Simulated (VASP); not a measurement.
# SnS2 (Berndtite-2T): time-dependent DFT spectra

Wanted: excitation energies of SnS2 (Berndtite-2T) from time-dependent DFT. No run with exact exchange ended well, so the account stays semilocal. The cell is of the CdI2 type, one of the forms listed for this formula. The start is a cell from a database of measured crystal structures.

Program: VASP 6.6.1. Level of theory: LDA; plane waves and PAW (Sn_d, S), in the first sound run; inputs show where later runs differ. Results are calculated unless marked as measured.

The database entry behind the starting cell differs from later determinations by our own check (c about 0.5 % short), so it need not match the best structure at ambient conditions.

### Step 1. Set-up

Symmetry: P-3m1, No. 164, trigonal system. The conventional cell has a = 3.639 Å, b = 3.639 Å, c = 5.868 Å, α = 90.00°, β = 90.00°, γ = 120.00°. Nearest to Sn lie 6 S at 2.56 Å. Nearest to S lie 3 Sn at 2.56 Å. Farther neighbours and most contacts between anions are not listed.

Structure file:

```xyz
3
Lattice="3.6390 0.0000 0.0000 -1.8195 3.1515 0.0000 0.0000 0.0000 5.8680" Properties=species:S:1:pos:R:3 pbc="T T T"
Sn    0.0000    0.0000    0.0000
S     1.8195    1.0505    4.4010
S     0.0000    2.1010    1.4670
```

### Step 2. Relaxation

The atoms are relaxed first inside the given cell, which is kept (ISIF = 2), since band edges depend on the positions.

INCAR

```
SYSTEM = SnS2
PREC = Accurate
ENCUT = 400
EDIFF = 1E-06
NELM = 100
ISMEAR = 0
SIGMA = 0.05
LREAL = .FALSE.
ALGO = Normal
GGA = CA
NBANDS = 19
LWAVE = .FALSE.
LCHARG = .FALSE.
KPAR = 4
IBRION = 2
NSW = 60
ISIF = 2
EDIFFG = -0.01
```

POSCAR

```
SnS2
1.0
    3.6390000000      0.0000000000      0.0000000000
   -1.8195000000      3.1514664444      0.0000000000
    0.0000000000      0.0000000000      5.8680000000
Sn S
1 2
Direct
    0.0000000000      0.0000000000      0.0000000000
    0.6666666667      0.3333333333      0.7500000000
    0.3333333333      0.6666666667      0.2500000000
```

KPOINTS

```
Automatic mesh
0
Gamma
7 7 4
0 0 0
```

PAW data sets: Sn_d and S (PBE family, release 64).

On the command line:

```bash
> mpirun -np 4 vasp_std
```

The program printed:

```text
[banner, memory and clock lines left out]
running    4 mpi-ranks, on    1 nodes
 distrk:  each k-point on    1 cores,    4 groups
 distr:  one band on    1 cores,    1 groups

 POSCAR found type information on POSCAR SnS
 POSCAR found :  2 types and       3 ions
|                                                                             |
|               ----> ADVICE to this user running VASP <----                  |
|                                                                             |
|     You enforced a specific xc type in the INCAR file but a different       |
|     [... a line on the potential file left out ...]
|     I HOPE YOU KNOW WHAT YOU ARE DOING!                                     |
|                                                                             |

 LDA part: xc-table for (Slater(with rela. corr.)+CA(PZ))
 , standard interpolation
 POSCAR, INCAR and KPOINTS ok, starting setup
 FFT: planning ... GRIDC
 FFT: planning ... GRID_SOFT
 FFT: planning ... GRID
 WAVECAR not read
 entering main loop
       N       E                     dE             d eps       ncg     rms          rms(c)
DAV:   1     0.189203777441E+03    0.18920E+03   -0.10805E+04  1084   0.140E+03
DAV:   2     0.620750807280E+01   -0.18300E+03   -0.17703E+03  1148   0.353E+02
DAV:   3    -0.149099311716E+02   -0.21117E+02   -0.20762E+02  1294   0.114E+02
DAV:   4    -0.156183099538E+02   -0.70838E+00   -0.70689E+00  1301   0.220E+01
DAV:   5    -0.156367078273E+02   -0.18398E-01   -0.18396E-01  1512   0.364E+00    0.815E+00
DAV:   6    -0.151785241647E+02    0.45818E+00   -0.94340E-01  1576   0.118E+01    0.560E+00
DAV:   7    -0.151393066936E+02    0.39217E-01   -0.26087E-01  1407   0.372E+00    0.151E+00
DAV:   8    -0.151352780494E+02    0.40286E-02   -0.24982E-02  1433   0.155E+00    0.654E-01
DAV:   9    -0.151348576108E+02    0.42044E-03   -0.18679E-03  1223   0.344E-01    0.131E-01
DAV:  10    -0.151348467736E+02    0.10837E-04   -0.26083E-04  1361   0.991E-02    0.644E-02
DAV:  11    -0.151348497956E+02   -0.30220E-05   -0.18613E-05  1195   0.281E-02    0.116E-02
DAV:  12    -0.151348498556E+02   -0.60030E-07   -0.95680E-07   764   0.886E-03
   1 F= -.15134850E+02 E0= -.15134850E+02  d E =-.151348E+02
 curvature:   0.00 expect dE= 0.000E+00 dE for cont linesearch  0.000E+00
 trial: gam= 0.00000 g(F)=  0.727E-04 g(S)=  0.000E+00 ort = 0.000E+00 (trialstep = 0.100E+01)
 search vector abs. value=  0.727E-04
 bond charge predicted
       N       E                     dE             d eps       ncg     rms          rms(c)
DAV:   1    -0.151348896141E+02   -0.39819E-04   -0.37519E-03  1076   0.257E-01    0.255E-02
DAV:   2    -0.151349064272E+02   -0.16813E-04   -0.19220E-04  1249   0.790E-02    0.735E-03
DAV:   3    -0.151349059758E+02    0.45140E-06   -0.33585E-06  1291   0.135E-02
   2 F= -.15134906E+02 E0= -.15134906E+02  d E =-.561202E-04
 trial-energy change:   -0.000056  1 .order   -0.000054   -0.000073   -0.000036
 step:   1.9920(harm=  1.9920)  dis= 0.00264  next Energy=   -15.134922 (dE=-0.724E-04)
 bond charge predicted
       N       E                     dE             d eps       ncg     rms          rms(c)
DAV:   1    -0.151349085154E+02   -0.20882E-05   -0.35616E-03  1070   0.252E-01    0.250E-02
DAV:   2    -0.151349234834E+02   -0.14968E-04   -0.17476E-04  1245   0.746E-02    0.756E-03
DAV:   3    -0.151349230880E+02    0.39544E-06   -0.31693E-06  1279   0.133E-02
   3 F= -.15134923E+02 E0= -.15134923E+02  d E =-.732324E-04
 curvature:  -1.00 expect dE=-0.503E-07 dE for cont linesearch -0.503E-07
 trial: gam= 0.00000 g(F)=  0.505E-07 g(S)=  0.000E+00 ort =-0.192E-05 (trialstep = 0.120E+01)
 search vector abs. value=  0.506E-07
 reached required accuracy - stopping structural energy minimisation
```

It took 4.6 s on 4 MPI ranks of AMD EPYC 9R45, shared host; peak memory 0.5 GiB.

Lines that name or quote the potential files are left out of all logs, and their timing lines are given in words.

Parts of OUTCAR (step 2):

```text
ion  position               nearest neighbor table
   1  0.000  0.000  0.000-   2 2.56   3 2.56   2 2.56   3 2.56   2 2.56   3 2.56
   2  0.667  0.333  0.750-   1 2.56   1 2.56   1 2.56
   3  0.333  0.667  0.250-   1 2.56   1 2.56   1 2.56

  LATTYP: Found a hexagonal cell.
 ALAT       =     3.6390000000
 C/A-ratio  =     1.6125309151

 Subroutine GETGRP returns: Found 12 space group operations
 (whereof 12 operations were pure point group operations)

The static configuration has the point symmetry D_3d.

 Found     28 irreducible k-points:

   k-points           NKPTS =     28   k-points in BZ     NKDIM =     28   number of bands    NBANDS=     19

   dimension x,y,z NGX =    24 NGY =   24 NGZ =   40
   dimension x,y,z NGXF=    48 NGYF=   48 NGZF=   80

   ENCUT  =  400.0 eV  29.40 Ry    5.42 a.u.   5.93  5.93  9.57*2*pi/ulx,y,z

   NELECT =      26.0000    total number of electrons

 k-points in reciprocal lattice and weights: Automatic mesh
   0.00000000  0.00000000  0.00000000       0.005
   0.14285714  0.00000000  0.00000000       0.031
   0.28571429  0.00000000  0.00000000       0.031
   0.42857143  0.00000000  0.00000000       0.031
   0.14285714  0.14285714  0.00000000       0.031
   0.28571429  0.14285714  0.00000000       0.061
   0.42857143  0.14285714  0.00000000       0.031
   0.28571429  0.28571429  0.00000000       0.031
   0.00000000  0.00000000  0.25000000       0.010
[...]
0.42857143  0.14285714  0.50000000       0.031
   0.28571429  0.28571429  0.50000000       0.031

 average (electrostatic) potential at core
       1-101.4392       2 -85.7329       3 -85.7329

 E-fermi :   4.8108

 k-point     1 :       0.0000    0.0000    0.0000
  band No.  band energies     occupation
    ...
      9       3.9436      2.00000
     10       3.9436      2.00000
     11       4.2430      2.00000
     12       4.2430      2.00000
     13       4.6048      2.00000
     14       6.3745      0.00000
     15       8.0731      0.00000
     16       9.9116      0.00000
     17       9.9116      0.00000
     18      13.4696      0.00000
    ...

 k-point     2 :       0.1429    0.0000    0.0000
  band No.  band energies     occupation
    ...
      9       2.3438      2.00000
     10       3.3021      2.00000
     11       3.4003      2.00000
     12       4.4710      2.00000
     13       4.5839      2.00000
     14       7.3211      0.00000
     15       8.8463      0.00000
     16       9.7469      0.00000
     17      10.2995      0.00000
     18      12.6544      0.00000
    ...

 k-point     3 :       0.2857    0.0000    0.0000
  band No.  band energies     occupation
    ...
      9       0.7815      2.00000
     10       2.0703      2.00000
     11       2.5208      2.00000
     12       4.2970      2.00000
     13       4.4364      2.00000
     14       6.8760      0.00000
     15       9.1602      0.00000
     16      10.6892      0.00000
     17      10.8958      0.00000
     18      11.5769      0.00000
    ...

  Total       -0.2310339     -0.2310339     -0.3163465     -0.0000000      0.0000000      0.0000000
  in kB       -5.5004910     -5.5004910     -7.5316254     -0.0000000      0.0000000      0.0000000
  external PRESSURE =      -6.1775358 kB  Pullay stress =       0.0000000 kB

  energy-cutoff  :      400.00
  volume of cell :       67.30
      direct lattice vectors                 reciprocal lattice vectors
     3.639000000  0.000000000  0.000000000     0.274800769  0.158656298  0.000000000
    -1.819500000  3.151466444  0.000000000     0.000000000  0.317312596  0.000000000
     0.000000000  0.000000000  5.868000000     0.000000000  0.000000000  0.170415815

 POSITION                                       TOTAL-FORCE (eV/Angst)
 -----------------------------------------------------------------------------------
      0.00000      0.00000      0.00000         0.000000      0.000000      0.000000
      1.81950      1.05049      4.39836         0.000000      0.000000      0.000723
     -0.00000      2.10098      1.46964        -0.000000     -0.000000     -0.000723
 -----------------------------------------------------------------------------------
    total drift:                               -0.000000      0.000000     -0.000000

  FREE ENERGIE OF THE ION-ELECTRON SYSTEM (eV)
  ---------------------------------------------------
  free  energy   TOTEN  =       -15.1349230880 eV

  energy  without entropy=      -15.1349230880  energy(sigma->0) =      -15.13492309

 reached required accuracy - stopping structural energy minimisation

[... 3 further parts left out ...]
```

CONTCAR:

```
SnS2
   1.00000000000000
     3.6389999999999998    0.0000000000000000    0.0000000000000000
    -1.8194999999999999    3.1514664444000000    0.0000000000000000
     0.0000000000000000    0.0000000000000000    5.8680000000000003
  Sn              S
     1     2
Direct
     0.0000000000000000    0.0000000000000000    0.0000000000000000
     0.6666666667000030    0.3333333332999970    0.7495504681405866
     0.3333333332999970    0.6666666667000030    0.2504495318594134
```

The PAW data sets were made with PBE, though LDA sets exist; this is a small mismatch. The run keeps the 12 symmetry operations of its start, so it cannot find a distortion of lower symmetry.

Hardly anything moved in the relaxation; the energy changed by under 0.2 meV an atom.

Numbers from this step:

```
free energy (TOTEN) : -15.13 eV
Fermi energy        : 4.811 eV
pressure            : -0.6178 GPa
```

At LDA, with these data sets, the largest force is down to 7.2e-4 eV/Å.

### Step 3. Ground state at LDA

The orbitals come from a self-consistent LDA run. EDIFF is tight for accurate orbitals, and a narrow smearing avoids fractional occupations.

INCAR

```
SYSTEM = SnS2
PREC = Accurate
ENCUT = 300
EDIFF = 1E-08
NELM = 100
ISMEAR = 0
SIGMA = 0.01
LREAL = .FALSE.
ALGO = Normal
GGA = CA
NBANDS = 19
LORBIT = 11
LWAVE = .TRUE.
LCHARG = .FALSE.
KPAR = 4
```

POSCAR

```
SnS2
1.0
    3.6390000000      0.0000000000      0.0000000000
   -1.8195000000      3.1514664444      0.0000000000
    0.0000000000      0.0000000000      5.8680000000
Sn S
1 2
Direct
    0.0000000000      0.0000000000      0.0000000000
    0.6666666667      0.3333333333      0.7495504681
    0.3333333333      0.6666666667      0.2504495319
```

KPOINTS

```
Automatic mesh
0
Gamma
6 6 4
0 0 0
```

On the command line:

```bash
> mpirun -np 4 vasp_std
```

The program printed:

```text
[banner, memory and clock lines left out]
running    4 mpi-ranks, on    1 nodes
 distrk:  each k-point on    1 cores,    4 groups
 distr:  one band on    1 cores,    1 groups

 POSCAR found type information on POSCAR SnS
 POSCAR found :  2 types and       3 ions
 [... a notice as in an earlier step ...]

 LDA part: xc-table for (Slater(with rela. corr.)+CA(PZ))
 , standard interpolation
 POSCAR, INCAR and KPOINTS ok, starting setup
 FFT: planning ... GRIDC
 FFT: planning ... GRID_SOFT
 FFT: planning ... GRID
 WAVECAR not read
 entering main loop
       N       E                     dE             d eps       ncg     rms          rms(c)
DAV:   1     0.167672935285E+03    0.16767E+03   -0.94648E+03   944   0.114E+03
DAV:   2     0.200241984507E+01   -0.16567E+03   -0.15944E+03  1013   0.308E+02
DAV:   3    -0.151568752240E+02   -0.17159E+02   -0.16844E+02  1138   0.102E+02
DAV:   4    -0.156088470377E+02   -0.45197E+00   -0.45123E+00  1111   0.174E+01
DAV:   5    -0.156220490409E+02   -0.13202E-01   -0.13200E-01  1257   0.285E+00    0.815E+00
DAV:   6    -0.151662874053E+02    0.45576E+00   -0.92852E-01  1369   0.114E+01    0.561E+00
DAV:   7    -0.151261388476E+02    0.40149E-01   -0.25244E-01  1180   0.357E+00    0.151E+00
DAV:   8    -0.151221146257E+02    0.40242E-02   -0.23990E-02  1220   0.148E+00    0.644E-01
DAV:   9    -0.151216652571E+02    0.44937E-03   -0.18117E-03  1039   0.324E-01    0.127E-01
DAV:  10    -0.151216560166E+02    0.92405E-05   -0.25632E-04  1154   0.960E-02    0.615E-02
DAV:  11    -0.151216590126E+02   -0.29960E-05   -0.18009E-05  1016   0.268E-02    0.121E-02
DAV:  12    -0.151216590438E+02   -0.31158E-07   -0.11180E-06  1251   0.828E-03    0.636E-03
DAV:  13    -0.151216591579E+02   -0.11406E-06   -0.42297E-07  1075   0.488E-03    0.160E-03
DAV:  14    -0.151216591559E+02    0.19600E-08   -0.54977E-08  1035   0.143E-03
   1 F= -.15121659E+02 E0= -.15121659E+02  d E =-.134319E-41
 writing wavefunctions
```

It took 2.8 s on 4 MPI ranks; peak memory 0.44 GiB.

Parts of OUTCAR (step 3):

```text
The static configuration has the point symmetry D_3d.

 Found     24 irreducible k-points:

   k-points           NKPTS =     24   k-points in BZ     NKDIM =     24   number of bands    NBANDS=     19

   dimension x,y,z NGX =    24 NGY =   24 NGZ =   36
   dimension x,y,z NGXF=    48 NGYF=   48 NGZF=   72

   ENCUT  =  300.0 eV  22.05 Ry    4.70 a.u.   5.14  5.14  8.29*2*pi/ulx,y,z

   NELECT =      26.0000    total number of electrons

 E-fermi :   4.6997

 k-point     1 :       0.0000    0.0000    0.0000
  band No.  band energies     occupation
    ...
      9       3.9457      2.00000
     10       3.9457      2.00000
     11       4.2462      2.00000
     12       4.2462      2.00000
     13       4.6069      2.00000
     14       6.3741      0.00000
     15       8.0747      0.00000
     16       9.9162      0.00000
     17       9.9162      0.00000
     18      13.4818      0.00000
    ...

 k-point     2 :       0.1667    0.0000    0.0000
  band No.  band energies     occupation
    ...
      9       2.0105      2.00000
     10       3.1631      2.00000
     11       3.1646      2.00000
     12       4.4857      2.00000
     13       4.5640      2.00000
     14       7.3957      0.00000
     15       8.8983      0.00000
     16       9.9593      0.00000
     17      10.4038      0.00000
     18      12.3972      0.00000
    ...

  Total       -0.3720694     -0.3720694     -0.5032480      0.0000000     -0.0000000     -0.0000000
  in kB       -8.8582848     -8.8582848    -11.9814061      0.0000000     -0.0000000     -0.0000000
  external PRESSURE =      -9.8993253 kB  Pullay stress =       0.0000000 kB

  energy-cutoff  :      300.00
  volume of cell :       67.30
      direct lattice vectors                 reciprocal lattice vectors
     3.639000000  0.000000000  0.000000000     0.274800769  0.158656298  0.000000000
    -1.819500000  3.151466444  0.000000000     0.000000000  0.317312596  0.000000000
     0.000000000  0.000000000  5.868000000     0.000000000  0.000000000  0.170415815

 POSITION                                       TOTAL-FORCE (eV/Angst)
 -----------------------------------------------------------------------------------
      0.00000      0.00000      0.00000        -0.000000      0.000000      0.000000
      1.81950      1.05049      4.39836        -0.000000      0.000000      0.001509
     -0.00000      2.10098      1.46964         0.000000     -0.000000     -0.001509
 -----------------------------------------------------------------------------------
    total drift:                                0.000000      0.000000     -0.000000

  FREE ENERGIE OF THE ION-ELECTRON SYSTEM (eV)
  ---------------------------------------------------
  free  energy   TOTEN  =       -15.1216591559 eV

  energy  without entropy=      -15.1216591559  energy(sigma->0) =      -15.12165916

 total charge
# of ion       s       p       d       tot
------------------------------------------
    1        1.030   1.078  10.152  12.260
    2        1.357   2.309   0.000   3.665
    3        1.357   2.309   0.000   3.665
--------------------------------------------------
tot          3.743   5.696  10.152  19.591

[... 3 parts as in an earlier step ...]

[... 6 further parts left out ...]
```

The gap is read on the k-mesh alone, so it is an upper bound where the band edges lie off the mesh.

A gap read on the k-mesh alone can miss the band edges.

Numbers from this step:

| Quantity | Value |
| --- | --- |
| free energy (TOTEN) | -15.12 eV |
| Fermi energy | 4.700 eV |
| pressure | -0.9899 GPa |
| gap on the k-mesh | 1.309 eV |
| least direct gap on the k-mesh | 1.767 eV |

[end of part 1 of 2]

[Lines on the potential files, build, host, timing and source positions are cut from VASP's logs without a mark.]

[Logs are printed without paths, hosts, clocks, repeated set-up lines and the standing remarks that a program may print on its own settings, such as how far it seeks lower states.]

[Hosts, paths, dates, database ids (printed as entryN), source tags and the programs' standing remarks are cut or masked in the printed files.]

[Pressures printed for these runs are not shown converged in the cutoff: they can be off by several GPa and have the wrong sign.]

[In band tables of VASP the shares of atoms and orbitals are scaled to a sum of 1 inside the atoms' spheres.]
